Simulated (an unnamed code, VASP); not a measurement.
# K2Se: VASP beside the unnamed code, part 2 of 2

One calculation is typed for both programs; each brings its own data sets and cutoff. How far apart do they land?

VASP 6.6.1 and the unnamed code.

So far: Starting point; VASP: zone-centre phonons, LDA.

## 2. VASP: zone-centre phonons, LDA (continued)

Level of this step: LDA; plane waves and PAW (Se, K_sv) (VASP).

Numbers of over 12 decimals in the logs are rounded to 6 here.

From OUTCAR (step 2):

```text
ion  position               nearest neighbor table
   1  0.000  0.000  0.000-   2 3.20   2 3.20   2 3.20   2 3.20   3 3.20   3 3.20   3 3.20   3 3.20

  LATTYP: Found a face centered cubic cell.
 ALAT       =     7.3885515784

 Subroutine GETGRP returns: Found 48 space group operations
 (whereof 48 operations were pure point group operations)

The static configuration has the point symmetry O_h .

 Found     47 irreducible k-points:

   k-points           NKPTS =     47   k-points in BZ     NKDIM =     47   number of bands    NBANDS=     18

   dimension x,y,z NGX =    40 NGY =   40 NGZ =   40
   dimension x,y,z NGXF=    80 NGYF=   80 NGZF=   80

   ENCUT  =  500.0 eV  36.75 Ry    6.06 a.u.   9.53  9.53  9.53*2*pi/ulx,y,z

   NELECT =      24.0000    total number of electrons

 k-points in reciprocal lattice and weights: Automatic mesh
   0.00000000  0.00000000  0.00000000       0.001
   0.10000000  0.00000000  0.00000000       0.008
   0.20000000  0.00000000  0.00000000       0.008
   0.30000000  0.00000000  0.00000000       0.008
   0.40000000  0.00000000  0.00000000       0.008
   0.50000000  0.00000000  0.00000000       0.004
   0.10000000  0.10000000  0.00000000       0.006
   0.20000000  0.10000000  0.00000000       0.024
   0.30000000  0.10000000  0.00000000       0.024
[...]
-0.30000000  0.40000000  0.20000000       0.024
  -0.30000000  0.50000000  0.20000000       0.012

 average (electrostatic) potential at core
       1 -62.1256       2 -36.1168       3 -36.1168

  Total        0.4239727      0.4239727      0.4239727      0.0000000      0.0000000     -0.0000000
  in kB        6.7364418      6.7364418      6.7364418      0.0000000      0.0000000     -0.0000000
  external PRESSURE =       6.7364418 kB  Pullay stress =       0.0000000 kB

  energy-cutoff  :      500.00
  volume of cell :      100.84
      direct lattice vectors                 reciprocal lattice vectors
     0.000000000  3.694275789  3.694275789    -0.135344524  0.135344524  0.135344524
     3.694275789  0.000000000  3.694275789     0.135344524 -0.135344524  0.135344524
     3.694275789  3.694275789  0.000000000     0.135344524  0.135344524 -0.135344524

 POSITION                                       TOTAL-FORCE (eV/Angst)
 -----------------------------------------------------------------------------------
      0.00000      0.00000      0.00000         0.000000     -0.000000      0.000000
      5.54141      5.54141      5.54141        -0.000000     -0.000000     -0.000000
      1.84714      1.84714      1.84714         0.000000      0.000000      0.000000
 -----------------------------------------------------------------------------------
    total drift:                               -0.000000     -0.000000      0.000000

 MACROSCOPIC STATIC DIELECTRIC TENSOR (including local field effects in DFT)
 ------------------------------------------------------
           3.438101    -0.000000     0.000000
           0.000000     3.438101    -0.000000
           0.000000    -0.000000     3.438101
 ------------------------------------------------------

 PIEZOELECTRIC TENSOR (including local field effects)  for field in x, y, z        (C/m^2)
          XX          YY          ZZ          XY          YZ          ZX
  --------------------------------------------------------------------------------
  x     0.00000     0.00000     0.00000     0.00000     0.00000     0.00000
  y     0.00000     0.00000     0.00000     0.00000     0.00000     0.00000
  z     0.00000     0.00000     0.00000     0.00000     0.00000     0.00000

 BORN EFFECTIVE CHARGES (including local field effects) (in |e|, cummulative output)
 ---------------------------------------------------------------------------------
 ion    1
    1    -1.84817     0.00000     0.00000
    2     0.00000    -1.84817     0.00000
    3     0.00000     0.00000    -1.84817
 ion    2
    1     0.92408     0.00000     0.00000
    2     0.00000     0.92408     0.00000
    3     0.00000     0.00000     0.92408
 ion    3
    1     0.92408     0.00000     0.00000
    2     0.00000     0.92408     0.00000
    3     0.00000     0.00000     0.92408

 Eigenvectors and eigenvalues of the dynamical matrix
 ----------------------------------------------------

   1 f  =    4.237323 THz    26.623886 2PiTHz  141.341885 cm-1    17.524152 meV
             X         Y         Z           dx          dy          dz
      0.000000  0.000000  0.000000    -0.000308    0.705503   -0.006533
      5.541414  5.541414  5.541414     0.000219   -0.501089    0.004640
      1.847138  1.847138  1.847138     0.000219   -0.501089    0.004640

   2 f  =    4.237323 THz    26.623886 2PiTHz  141.341885 cm-1    17.524152 meV
             X         Y         Z           dx          dy          dz
      0.000000  0.000000  0.000000    -0.041828    0.006503    0.704262
      5.541414  5.541414  5.541414     0.029709   -0.004619   -0.500207
      1.847138  1.847138  1.847138     0.029709   -0.004619   -0.500207

   3 f  =    4.237323 THz    26.623886 2PiTHz  141.341885 cm-1    17.524152 meV
             X         Y         Z           dx          dy          dz
      0.000000  0.000000  0.000000     0.704292    0.000695    0.041823
      5.541414  5.541414  5.541414    -0.500229   -0.000493   -0.029705
      1.847138  1.847138  1.847138    -0.500229   -0.000493   -0.029705

   4 f  =    3.962873 THz    24.899468 2PiTHz  132.187226 cm-1    16.389120 meV
             X         Y         Z           dx          dy          dz
      0.000000  0.000000  0.000000    -0.000000   -0.000000    0.000000
      5.541414  5.541414  5.541414     0.594442    0.381684    0.030924
      1.847138  1.847138  1.847138    -0.594442   -0.381684   -0.030924

   5 f  =    3.962873 THz    24.899468 2PiTHz  132.187226 cm-1    16.389120 meV
             X         Y         Z           dx          dy          dz
      0.000000  0.000000  0.000000    -0.000000   -0.000000   -0.000000
      5.541414  5.541414  5.541414    -0.038046    0.002047    0.706080
      1.847138  1.847138  1.847138     0.038046   -0.002047   -0.706080

   6 f  =    3.962873 THz    24.899468 2PiTHz  132.187226 cm-1    16.389120 meV
             X         Y         Z           dx          dy          dz
      0.000000  0.000000  0.000000    -0.000000    0.000000    0.000000
      5.541414  5.541414  5.541414     0.381040   -0.595242    0.022258
      1.847138  1.847138  1.847138    -0.381040    0.595242   -0.022258

   7 f/i=    0.000880 THz     0.005532 2PiTHz    0.029368 cm-1     0.003641 meV
             X         Y         Z           dx          dy          dz
      0.000000  0.000000  0.000000     0.180286    0.112062   -0.676138
      5.541414  5.541414  5.541414     0.126916    0.078888   -0.475981
      1.847138  1.847138  1.847138     0.126916    0.078888   -0.475981

   8 f/i=    0.000880 THz     0.005532 2PiTHz    0.029368 cm-1     0.003641 meV
             X         Y         Z           dx          dy          dz
      0.000000  0.000000  0.000000     0.578650    0.349761    0.212261
      5.541414  5.541414  5.541414     0.407352    0.246221    0.149425
      1.847138  1.847138  1.847138     0.407352    0.246221    0.149425

   9 f/i=    0.000880 THz     0.005532 2PiTHz    0.029368 cm-1     0.003641 meV
             X         Y         Z           dx          dy          dz
      0.000000  0.000000  0.000000    -0.367266    0.606080    0.002523
      5.541414  5.541414  5.541414    -0.258544    0.426662    0.001776
      1.847138  1.847138  1.847138    -0.258544    0.426662    0.001776

 MACROSCOPIC STATIC DIELECTRIC TENSOR IONIC CONTRIBUTION
 ------------------------------------------------------
           2.123374    -0.000000     0.000000
          -0.000000     2.123374     0.000000
           0.000000     0.000000     2.123374
 ------------------------------------------------------

 ELASTIC MODULI CONTR FROM IONIC RELAXATION (kBar)
 Direction    XX          YY          ZZ          XY          YZ          ZX
 --------------------------------------------------------------------------------
 XX          -0.0000      0.0000      0.0000      0.0000     -0.0000      0.0000
 YY           0.0000     -0.0000     -0.0000      0.0000      0.0000      0.0000
 ZZ           0.0000     -0.0000     -0.0000     -0.0000      0.0000      0.0000
 XY           0.0000      0.0000     -0.0000    -62.9225      0.0000      0.0000
 YZ          -0.0000      0.0000      0.0000      0.0000    -62.9225     -0.0000
 ZX           0.0000      0.0000      0.0000      0.0000     -0.0000    -62.9225
 --------------------------------------------------------------------------------

 PIEZOELECTRIC TENSOR IONIC CONTR  for field in x, y, z        (C/m^2)
          XX          YY          ZZ          XY          YZ          ZX
  --------------------------------------------------------------------------------
  x    -0.00000     0.00000     0.00000     0.00000    -0.00000     0.00000
  y    -0.00000    -0.00000    -0.00000     0.00000     0.00000     0.00000
  z    -0.00000    -0.00000     0.00000     0.00000    -0.00000     0.00000
```

The gap is read on the k-mesh alone, so it is an upper bound where the band edges lie off the mesh. Energies printed during the response cycles are not total energies of the cell.

## 3. The unnamed code: zone-centre phonons, LDA

The unnamed code runs on its default PAW (the set named soft_2) files.

The same cell, functional (in two slightly different forms) and mesh now go to the unnamed code, which takes its cutoff from its data sets.

input.yaml

```yaml
crystal:
  lattice:
    - [0.0, 3.6942757892, 3.6942757892]
    - [3.6942757892, 0.0, 3.6942757892]
    - [3.6942757892, 3.6942757892, 0.0]
  atoms:
    - { symbol: Se, position: [0.0, 0.0, 0.0] }
    - { symbol: K, position: [0.75, 0.75, 0.75] }
    - { symbol: K, position: [0.25, 0.25, 0.25] }
hamiltonian:
  xc: lda
  pseudopotentials: { kind: paw }
kpoints:
  mp_grid: { grid: [10, 10, 10] }
scf:
  occupations: { method: fixed }
phonons:
  method: dfpt
  qpoints: [[0, 0, 0]]
  dielectric: true
  rigid_motions: translations
```

Command:

```sh
dft run input.yaml --threads 4 --pin off --max-ram 9216MiB --backend cpu --events-out ev --progress --plain --runs-dir out
```

Output:

```text
Engine: dft, x86_64-unknown-linux-gnu
Pseudopotentials: kind: paw
Pseudopotential: Se, paw, valence charge 16, recommended cutoff 420 eV (normal), Se.paw
Pseudopotential: K, paw, valence charge 9, recommended cutoff 420 eV (normal), K.paw
Functional definition: SPW92
  exchange = slater_x
  correlation = pw_c
Crystal: 3 atoms, lattice volume = 100.837 Å³
Basis set: ecut = 420 eV, 1989 PW (Γ), exchange–correlation on 72×72×72 points (8 copies of the dense FFT grid, shifted against one another)
Bands: 21, of which v1, the nominal top of the filled ones, is band 17 counted from 1 (16 counted from 0)
Symmetry: 48 space group operations
k-points: 171 of 1000 (irreducible under 4 space group operations, time reversal used)
Non-local potential: Se, projectors of the file, l = 0: 2, l = 1: 2, l = 2: 3, l = 3: 1
Non-local potential: K, projectors of the file, l = 0: 3, l = 1: 2, l = 2: 2
PAW form: soft (Blöchl's): semilocal exchange-correlation on the pseudo side does not see the compensation charge
PAW frozen core: Se, regenerated for the run's functional, and the local potential with it (the file was generated under x = pbe(κ = 0.804, μ = 0.219515), c = pbe(β = 0.066725))
PAW frozen core: K, regenerated for the run's functional, and the local potential with it (the file was generated under x = pbe(κ = 0.804, μ = 0.219515), c = pbe(β = 0.066725))
PAW one-centre angular grid: Se, 590 points (default); XC on 64 Gauss nodes
PAW one-centre angular grid: K, 110 points (default); XC on 64 Gauss nodes
Initial density: superposition of atomic densities (neutral atoms: chi_scale 0, normalization atom), corrected by the library's trained network
Initial wavefunctions: pseudopotential atomic-orbital guess
Functional: x = slater, c = lda
SCF iter   1: F=—  HF=-8379.180267 eV  |F-HF|=—  |Δ(HF+E_count)|=         —  Δρ=4.98e-3  dr2=1.33e-2  ethr=1.77e-3  ⟨swp⟩=4.8  Hψ=14465  notcnv=0  defer=306
preconditioner: auto → none  [insulator: Δε(μ)=2.105 eV  Ē_g=13.735 eV  n_scr=14 (ndim 8)  ℏωp=16.5 eV  f_vac=0.171  ε∞_Penn≈2.4]
SCF iter   2: F=—  HF=-8379.175742 eV  |F-HF|=—  |Δ(HF+E_count)|=   4.53e-3  Δρ=2.38e-3  dr2=2.25e-3  ethr=3.90e-5  ⟨swp⟩=2.5  Hψ=6817  notcnv=0  defer=335
SCF iter   3: F=—  HF=-8379.175156 eV  |F-HF|=—  |Δ(HF+E_count)|=   5.85e-4  Δρ=3.85e-4  dr2=1.10e-4  ethr=6.62e-6  ⟨swp⟩=2.0  Hψ=3900  notcnv=0  defer=334
SCF iter   4: F=—  HF=-8379.175129 eV  |F-HF|=—  |Δ(HF+E_count)|=   2.74e-5  Δρ=8.83e-5  dr2=1.97e-5  ethr=3.23e-7  ⟨swp⟩=2.4  Hψ=6520  notcnv=0  defer=323
SCF iter   5: F=—  HF=-8379.175123 eV  |F-HF|=—  |Δ(HF+E_count)|=   6.34e-6  Δρ=2.31e-5  dr2=2.42e-7  ethr=5.81e-8  ⟨swp⟩=2.1  Hψ=6199  notcnv=0  defer=61
SCF iter   6: F=—  HF=-8379.175122 eV  |F-HF|=—  |Δ(HF+E_count)|=   3.55e-7  Δρ=6.55e-6  dr2=3.76e-8  ethr=7.11e-10  ⟨swp⟩=2.0  Hψ=5988  notcnv=0  defer=8
SCF iter   7: F=—  HF=-8379.175122 eV  |F-HF|=—  |Δ(HF+E_count)|=   1.45e-8  Δρ=1.90e-6  dr2=2.74e-9  ethr=1.10e-10  ⟨swp⟩=2.4  Hψ=6478  notcnv=0  defer=8
SCF iter   8: F=-8379.175122 eV  HF=-8379.175122 eV  |F-HF|=8.00e-11  |Δ(HF+E_count)|=   1.00e-9  Δρ=2.73e-7  dr2=3.55e-11  ethr=1.00e-12  ⟨swp⟩=6.6  Hψ=22190  notcnv=0
SCF 1 converged in 8 iterations: F = -8379.175122 eV  dr2 = 3.55e-11
  greatest PAW one-centre occupation: 1.000 electrons in one spin orbital (limit 2), on the Se atom at site 0 (counted from 0), in its partial waves of l = 2
NSCF: frozen V_eff on 2 k-points
DFPT response loops at Γ: preconditioner auto → none (the input reference at scf.mixing.eps_inf says where Resta's filter doesn't serve); β = 0.50; Broyden in place of MSR1
── the response to a field inside a basis, on 10×10×10 k-points: an SCF that follows is theirs, and a resumed run solves both again ──
Bands: 18, of which v1, the nominal top of the filled ones, is band 17 counted from 1 (16 counted from 0)
k-points: 110 of 1000 (irreducible under 12 space group operations)
Initial density: handed on by an earlier stage of this run
Initial wavefunctions: pseudopotential atomic-orbital guess (no wavefunctions were taken with the density)
Eigensolver: Dense (110 Hₖ)
SCF iter   1: F=—  HF=-8379.170682 eV  |F-HF|=—  |Δ(HF+E_count)|=         —  Δρ=5.16e-5  dr2=7.30e-7  ethr=1.00e-1
preconditioner: auto → none  [insulator: Δε(μ)=2.197 eV  Ē_g=12.270 eV  n_scr=14 (ndim 8)  ℏωp=16.5 eV  f_vac=0.161  ε∞_Penn≈2.8]
SCF iter   2: F=—  HF=-8379.170681 eV  |F-HF|=—  |Δ(HF+E_count)|=   7.65e-7  Δρ=2.72e-5  dr2=2.97e-7  ethr=2.15e-9
SCF iter   3: F=-8379.170681 eV  HF=-8379.170681 eV  |F-HF|=6.75e-8  |Δ(HF+E_count)|=   4.02e-8  Δρ=1.09e-5  dr2=9.25e-8  ethr=8.73e-10
SCF 1 converged in 3 iterations: F = -8379.170681 eV  dr2 = 9.25e-8
DFPT response loops at Γ: mixed as the last ones told, above
SCF converged after 8 iterations
Free energy (F): -8379.175122 eV
Harris-Foulkes:  -8379.175122 eV  (|F-HF|=8.00e-11)
Internal energy: -8379.175122 eV  (E = F + TS)
E sigma→0 (E₀):  -8379.175122 eV
Fermi energy:    3.323314 eV
--- Per-component energies (eV) ---
  E_band       = -624.622478
  E_kinetic    = 629.425793
  E_local      = -4138.949670  (includes V_loc(G=0)·N_el)
  E_nonlocal   = -558.562614
  E_hartree    = 1859.052675
  E_xc         = -371.034974
  E_vxc        = -427.520441  (∫ρ·V_xc dr)
  E_paw        = -3312.175367  (= ΣΔE_a)
  E_vpaw       = 152.879474  (= ΣTr[D̂ρ^β])
  E_aug_tail   = -0.000623  (compensation charges beyond the density's cutoff)
  E_ewald      = -2489.662704
  E_core_change = 2.732362  (= ΣΔE_core)
  E_smearing   = -0.000000  (= −TS)
  E_closure    = -0.000000  (closes the sum)
  Σ components = -8379.175122   (vs F -8379.175122, Δ=0.00e0)
--- Band table (eV; the first three rows and the last of 171) ---
  k-point 0: bands = [... 13 lower, -6.8767, 3.0662, 3.0662, 3.0662, 5.4509, 8.4703, 8.4703, 10.8472]
  k-point 1: bands = [... 13 lower, -6.8456, 2.9648, 3.0821, 3.0821, 5.7052, 8.4836, 8.4836, 10.5279]
  k-point 2: bands = [... 13 lower, -6.7683, 2.7759, 3.1238, 3.1238, 6.3056, 8.5348, 8.5348, 9.9563]
  k-point 170: bands = [... 13 lower, -6.5351, 2.8004, 2.8647, 3.2960, 6.8059, 8.8682, 8.9614, 9.5949]
--- Phonons (Γ-DFPT): 2 representative perturbations + reference, on 171 of 1000 k-points (Σ response iterations 6) ---
  k mesh reduced under 4 symmetry operations, with k and −k counted as one. Each operation leaves every solved perturbation unchanged. A smaller set is not considered because the run solves the response to a homogeneous field
  ASR residual: 1.878e-5 → 0.000e0 eV/Å²; symmetrization residual: 1.341e-5 eV/Å²
  ASR residual per site (eV/Å²): 1.88e-5 1.11e-5 1.11e-5
  Γ frequencies (cm⁻¹): 0.00 0.00 0.00 131.78 131.78 131.78 140.12 140.12 140.12
  ε∞ (high-frequency dielectric tensor):
        3.437907    -0.000000    -0.000000
       -0.000000     3.437907     0.000000
       -0.000000     0.000000     3.437907
  ε⁰ (static dielectric tensor: ions relaxed, cell fixed):
        5.597425     0.000000    -0.000000
        0.000000     5.597425     0.000000
       -0.000000     0.000000     5.597425
  ε⁰ − ε∞ (ionic part):
        2.159517     0.000000    -0.000000
        0.000000     2.159517     0.000000
       -0.000000     0.000000     2.159517
  softest optical mode at Γ: 131.78 cm⁻¹; the repairs (sum rule, projections) moved no ω² at Γ by more than (0.96 cm⁻¹)²
  Born effective charges Z* (e; rows j = field, columns β = displacement):
    site 0:
        -1.84760   -0.00000   -0.00000
         0.00000   -1.84760   -0.00000
        -0.00000   -0.00000   -1.84760
    site 1:
         0.92380    0.00000    0.00000
        -0.00000    0.92380    0.00000
         0.00000    0.00000    0.92380
    site 2:
         0.92380    0.00000    0.00000
        -0.00000    0.92380    0.00000
         0.00000    0.00000    0.92380
  Z* charge neutrality: 9.542e-4 e pre-enforcement
  solved inside a basis spanned on kpoints, on 10×10×10 k-points, its susceptibility summed on 14×14×14: ε∞ is read to err by 7.8e-3, Z* by 1.7e-2 e (field_mesh: kpoints solves on kpoints); Z* is corrected for what the basis lacks
  optical modes at Γ without the LO–TO term, one row a degenerate level:
      ω (cm⁻¹)  modes    IR ((D/Å)²/amu)
        131.78      3             0.0000
        140.12      3             6.0132
  optical modes at Γ + LO–TO along q̂ = [1.0000, 0.0000, 0.0000]:
      ω (cm⁻¹)  modes    IR ((D/Å)²/amu)
        131.78      3             0.0000
        140.12      2             4.0088
        178.79      1             2.0044
  optical modes at Γ + LO–TO along q̂ = [0.0000, 1.0000, 0.0000]:
      ω (cm⁻¹)  modes    IR ((D/Å)²/amu)
        131.78      3             0.0000
        140.12      2             4.0088
        178.79      1             2.0044
  optical modes at Γ + LO–TO along q̂ = [0.0000, 0.0000, 1.0000]:
      ω (cm⁻¹)  modes    IR ((D/Å)²/amu)
        131.78      3             0.0000
        140.12      2             4.0088
        178.79      1             2.0044
--- Phonons (arbitrary-q DFPT): 1 explicit q-point ---
  q = [0, 0, 0] (of the zone-centre solve; hermiticity 8.41e-6, symmetrization 5.24e-7): -0.00 0.00 0.00 131.78 131.78 131.78 140.12 140.12 140.12
  sum rule: each row above includes the acoustic sum rule's correction from the zone centre's row sums; it moved no ω² by more than (0.28 cm⁻¹)²
```

It took 23 s on 4 threads of AMD EPYC 9R45, shared host; peak memory 1.7 GiB; 88 s of CPU time.

## 4. Differences

Known differences besides the PAW data sets themselves: the two LDA forms differ slightly; the data sets hold 34 valence electrons in the unnamed code (default PAW (the set named soft_2) files) and 24 in VASP; the cutoff is 420 eV in the unnamed code and 500 eV in VASP; the unnamed code makes its cores anew for this functional, VASP keeps those of its LDA data sets. Total energies have different zeros and are not compared.

The two programs side by side:

| quantity | unnamed code | VASP | difference |
| --- | --- | --- | --- |
| ε∞ xx | 3.44 | 3.44 | -0.01 % |
| ε∞ yy | 3.44 | 3.44 | -0.01 % |
| ε∞ zz | 3.44 | 3.44 | -0.01 % |
| Born charge of Se1 (mean of the diagonal) (e) | -1.85 | -1.85 | 0.00 |
| Born charge of K2 (mean of the diagonal) (e) | 0.92 | 0.92 | 0.00 |
| mode 4 to 6 (cm⁻¹) | 131.8 | 132.2 | -0.31 % |
| mode 7 to 9 (cm⁻¹) | 140.1 | 141.3 | -0.86 % |

## 5. What came out

```json
{"difference in mode 7 to 9 (zone-centre phonons, LDA)": "-0.86 %"}
```

**Reading.** The difference in mode 7 to 9 is -0.86 % (zone-centre phonons, LDA), within the 3 % picked in this series as the mark of a large difference. Differences of this kind measure data sets and numerical settings, not the functional's error against experiment.

[Lines on the potential files, build, host, timing and source positions are cut from VASP's logs without a mark.]

[Logs are printed without paths, hosts, clocks, repeated set-up lines and the standing remarks that a program may print on its own settings, such as how far it seeks lower states.]

[Hosts, paths, dates, database ids (printed as entryN), source tags and the programs' standing remarks are cut or masked in the printed files.]
